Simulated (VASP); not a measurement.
# ZrBrN (R-3m) in VASP: notebook, part 2 of 2

VASP 6.6.1. Earlier steps stand in the parts before.

## 3. Relaxation of cell and atoms, r2SCAN

This run uses another cell than the first one, of 19.56 Å³/atom.

Input file POSCAR:

```
ZrBrN
1.0
    1.8270610000      1.0548540000     10.1508050000
   -1.8270610000      1.0548540000     10.1508050000
    0.0000000000     -2.1097080000     10.1508050000
Zr Br N
2 2 2
Direct
    0.8759710000      0.8759710000      0.8759710000
    0.1240290000      0.1240290000      0.1240290000
    0.6076300000      0.6076300000      0.6076300000
    0.3923700000      0.3923700000      0.3923700000
    0.8049460000      0.8049460000      0.8049460000
    0.1950540000      0.1950540000      0.1950540000
```

Input file INCAR.step1:

```
ALGO = Normal
EDIFF = 1E-4
ENCUT = 600
GGA = PE
ISMEAR = -1
LASPH = True
LCHARG = False
LREAL = False
LWAVE = True
NELM = 80
PREC = Accurate
SIGMA = 0.02
```

Input file INCAR.step2:

```
ALGO = Normal
EDIFF = 1E-6
EDIFFG = -0.02
ENCUT = 600
IBRION = 2
ISIF = 3
ISMEAR = -1
ISTART = 1
LASPH = True
LCHARG = False
LMIXTAU = True
LREAL = False
LWAVE = False
METAGGA = R2SCAN
NELM = 80
NSW = 60
PREC = Accurate
SIGMA = 0.02
```

Input file KPOINTS:

```
k-points
0
Gamma
  5 5 5
```

Potentials or basis: VASP PAW PBE potentials, release 64 (Zr_sv, Br, N).

Started as:

```console
$ cat potpaw_PBE.64/Zr_sv/POTCAR potpaw_PBE.64/Br/POTCAR potpaw_PBE.64/N/POTCAR > POTCAR
$ cp INCAR.step1 INCAR
$ mpirun -np 1 vasp_std > vasp.out
$ cp INCAR.step2 INCAR
$ mpirun -np 1 vasp_std > vasp.out
```

OUTCAR:

```text
EDIFF = 1E-6
   EDIFFG = -0.02
   ENCUT = 600
   IBRION = 2
   ISIF = 3
   ISMEAR = -1
   ISTART = 1
   LASPH = True
   LREAL = False
   METAGGA = R2SCAN
   NELM = 80
   NSW = 60
   PREC = Accurate

 ion  position               nearest neighbor table
   1  0.876  0.876  0.876-   6 2.15   6 2.15   6 2.15   5 2.16   3 2.89   3 2.89   3 2.89   2 3.35
                             2 3.35   2 3.35
   2  0.124  0.124  0.124-   5 2.15   5 2.15   5 2.15   6 2.16   4 2.89   4 2.89   4 2.89   1 3.35
                             1 3.35   1 3.35
   3  0.608  0.608  0.608-   1 2.89   1 2.89   1 2.89
   4  0.392  0.392  0.392-   2 2.89   2 2.89   2 2.89
   5  0.805  0.805  0.805-   2 2.15   2 2.15   2 2.15   1 2.16
   6  0.195  0.195  0.195-   1 2.15   1 2.15   1 2.15   2 2.16

  LATTYP: Found a trigonal (rhomboedric) cell.
 ALAT       =    10.3677244855
 COS(alpha) =     0.9378889037

  Lattice vectors:

 A1 = (   1.8270610000,   1.0548540000,  10.1508050000)
 A2 = (  -1.8270610000,   1.0548540000,  10.1508050000)
 A3 = (   0.0000000000,  -2.1097080000,  10.1508050000)

Analysis of symmetry for initial positions (statically):
=====================================================================
 Subroutine PRICEL returns:
 Original cell was already a primitive cell.

 Routine SETGRP: Setting up the symmetry group for a
 trigonal (rhombohedral) supercell.

 Subroutine GETGRP returns: Found 12 space group operations
 (whereof 12 operations were pure point group operations)
 out of a pool of 12 trial point group operations.

The static configuration has the point symmetry D_3d.

Analysis of symmetry for dynamics (positions and initial velocities):
=====================================================================
 Subroutine PRICEL returns:
 Original cell was already a primitive cell.

 Routine SETGRP: Setting up the symmetry group for a
 trigonal (rhombohedral) supercell.

 Subroutine GETGRP returns: Found 12 space group operations
 (whereof 12 operations were pure point group operations)
 out of a pool of 12 trial point group operations.

The dynamic configuration has the point symmetry D_3d.

 Subroutine INISYM returns: Found 12 space group operations
 (whereof 12 operations are pure point group operations),
 and found     1 'primitive' translations

----------------------------------------------------------------------------------------

                                     Primitive cell

  volume of cell :     117.3808

  direct lattice vectors                    reciprocal lattice vectors
     1.827061000  1.054854000 10.150805000     0.273663550  0.157999748  0.032838118
    -1.827061000  1.054854000 10.150805000    -0.273663550  0.157999748  0.032838118
     0.000000000 -2.109708000 10.150805000     0.000000000 -0.315999497  0.032838118

  length of vectors
    10.367724485 10.367724485 10.367724437     0.317701119  0.317701119  0.317701155

  position of ions in fractional coordinates (direct lattice)
     0.875971000  0.875971000  0.875971000
[... 121 lines left out ...]

 Free energy of the ion-electron system (eV)
  ---------------------------------------------------
  ext. energy  EPLUGINS =         0.00000000
  ---------------------------------------------------
  free energy    TOTEN  =      -101.89730229 eV

  energy without entropy =     -101.89730229  energy(sigma->0) =     -101.89730229

------------------------ aborting loop because EDIFF is reached ----------------------------------------

  FORCE on cell =-STRESS in cart. coord.  units (eV):
  Direction    XX          YY          ZZ          XY          YZ          ZX
  --------------------------------------------------------------------------------------
  -------------------------------------------------------------------------------------
  Total        0.0462975      0.0462975     -0.0346910      0.0000000     -0.0000000     -0.0000000
  in kB        0.6319335      0.6319333     -0.4735114      0.0000000     -0.0000000     -0.0000000
  external PRESSURE =       0.2634518 kB  Pullay stress =       0.0000000 kB

 VOLUME and BASIS-vectors are now :
 -----------------------------------------------------------------------------
  energy-cutoff  :      600.00
  volume of cell :      117.38
      direct lattice vectors                 reciprocal lattice vectors
     1.827061000  1.054854000 10.150805000     0.273663550  0.157999748  0.032838118
    -1.827061000  1.054854000 10.150805000    -0.273663550  0.157999748  0.032838118
     0.000000000 -2.109708000 10.150805000     0.000000000 -0.315999497  0.032838118

 POSITION                                       TOTAL-FORCE (eV/Angst)
 -----------------------------------------------------------------------------------
      0.00000      0.00000     26.67543         0.000000     -0.000000      0.009426
      0.00000      0.00000      3.77698         0.000000     -0.000000     -0.009426
      0.00000      0.00000     18.50380         0.000000     -0.000000      0.013020
      0.00000      0.00000     11.94861         0.000000     -0.000000     -0.013020
      0.00000      0.00000     24.51255         0.000000      0.000000      0.022842
      0.00000      0.00000      5.93987         0.000000      0.000000     -0.022842
 -----------------------------------------------------------------------------------
    total drift:                                0.000000      0.000000      0.000000

  FREE ENERGIE OF THE ION-ELECTRON SYSTEM (eV)
  ---------------------------------------------------
  free  energy   TOTEN  =      -101.8973022949 eV

  energy  without entropy=     -101.8973022949  energy(sigma->0) =     -101.89730229

--------------------------------------- Ionic step        2  -------------------------------------------

 number of electron      48.0000000 magnetization

 Free energy of the ion-electron system (eV)
  ---------------------------------------------------
  ext. energy  EPLUGINS =         0.00000000
  ---------------------------------------------------
  free energy    TOTEN  =      -101.89735676 eV

  energy without entropy =     -101.89735676  energy(sigma->0) =     -101.89735676

 E-fermi :   4.6605     XC(G=0): -10.3252

 val. band max:        4.1130039338   @ k =   0.0000   0.0000   0.0000
 cond. band min:       6.2579361160   @ k =  -0.4000   0.2000  -0.0000
 fundamental gap:      2.1449321822
 Fermi energy:         4.6604734472

 k-point     1 :       0.0000    0.0000    0.0000
  band No.  band energies     occupation
      1     -45.9503      2.00000
      2     -45.8948      2.00000
      3     -23.5902      2.00000
      4     -23.2070      2.00000
      5     -23.2070      2.00000
      6     -23.1368      2.00000
[... 578 lines left out ...]
     27       7.9626      0.00000
     28       8.3617      0.00000

------------------------ aborting loop because EDIFF is reached ----------------------------------------

  FORCE on cell =-STRESS in cart. coord.  units (eV):
  Direction    XX          YY          ZZ          XY          YZ          ZX
  --------------------------------------------------------------------------------------
  -------------------------------------------------------------------------------------
  Total       -0.0362806     -0.0362806     -0.0530844      0.0000000     -0.0000000      0.0000000
  in kB       -0.4949782     -0.4949781     -0.7242330      0.0000000     -0.0000000      0.0000000
  external PRESSURE =      -0.5713964 kB  Pullay stress =       0.0000000 kB

 VOLUME and BASIS-vectors are now :
 -----------------------------------------------------------------------------
  energy-cutoff  :      600.00
  volume of cell :      117.44
      direct lattice vectors                 reciprocal lattice vectors
     1.827741128  1.055246672 10.147973625     0.273561716  0.157940955  0.032847280
    -1.827741128  1.055246672 10.147973625    -0.273561716  0.157940955  0.032847280
     0.000000000 -2.110493344 10.147973625     0.000000000 -0.315881909  0.032847280

 POSITION                                       TOTAL-FORCE (eV/Angst)
 -----------------------------------------------------------------------------------
      0.00000      0.00000     26.66845        -0.000000     -0.000000     -0.006877
      0.00000      0.00000      3.77547         0.000000      0.000000      0.006877
      0.00000      0.00000     18.49927         0.000000     -0.000000      0.010362
      0.00000      0.00000     11.94465        -0.000000      0.000000     -0.010362
      0.00000      0.00000     24.50681        -0.000000     -0.000000     -0.000694
      0.00000      0.00000      5.93711         0.000000     -0.000000      0.000694
 -----------------------------------------------------------------------------------
    total drift:                                0.000000      0.000000      0.000000

  FREE ENERGIE OF THE ION-ELECTRON SYSTEM (eV)
  ---------------------------------------------------
  free  energy   TOTEN  =      -101.8973567563 eV

  energy  without entropy=     -101.8973567563  energy(sigma->0) =     -101.89735676

 reached required accuracy - stopping structural energy minimisation
```

It took 53 min on 1 thread of Intel Xeon Platinum 8488C (Sapphire Rapids), shared host; peak memory 1.4 GiB.

Results:

| Property | Result |
| --- | --- |
| Free energy | -101.8974 eV |
| Relaxed volume | 19.57 Å³/atom |
| Relaxed cell | a = 10.365 Å, b = 10.365 Å, c = 10.365 Å, α = 20.31°, β = 20.31°, γ = 20.31° |
| Space group after relaxing (to 0.1 Å) | R-3m (No. 166) |
| Energy gained by relaxing | 0.0 meV/atom |
| Ionic steps | 2 |
| Pressure after relaxing | -0.1 GPa |
| Largest force after relaxing | 0.010 eV/Å |
| Band gap on the k mesh | 2.14 eV (least direct gap 2.83 eV) |

Forces in eV/Å, atoms in the order of the input:
```
Zr   0.000  0.000 -0.007
Zr   0.000  0.000  0.007
Br   0.000  0.000  0.010
Br   0.000  0.000 -0.010
N    0.000  0.000 -0.001
N    0.000  0.000  0.001
```

Final structure:
```yaml
crystal:
  lattice:
    - [1.82774, 1.05525, 10.14797]
    - [-1.82774, 1.05525, 10.14797]
    - [0.00000, -2.11049, 10.14797]
  atoms:
    - { symbol: Zr, position: [0.87599, 0.87599, 0.87599] }
    - { symbol: Zr, position: [0.12401, 0.12401, 0.12401] }
    - { symbol: Br, position: [0.60765, 0.60765, 0.60765] }
    - { symbol: Br, position: [0.39235, 0.39235, 0.39235] }
    - { symbol: N, position: [0.80498, 0.80498, 0.80498] }
    - { symbol: N, position: [0.19502, 0.19502, 0.19502] }
```

Caveat: the PAW data sets were made with another functional, which shifts forces and pressure a little.
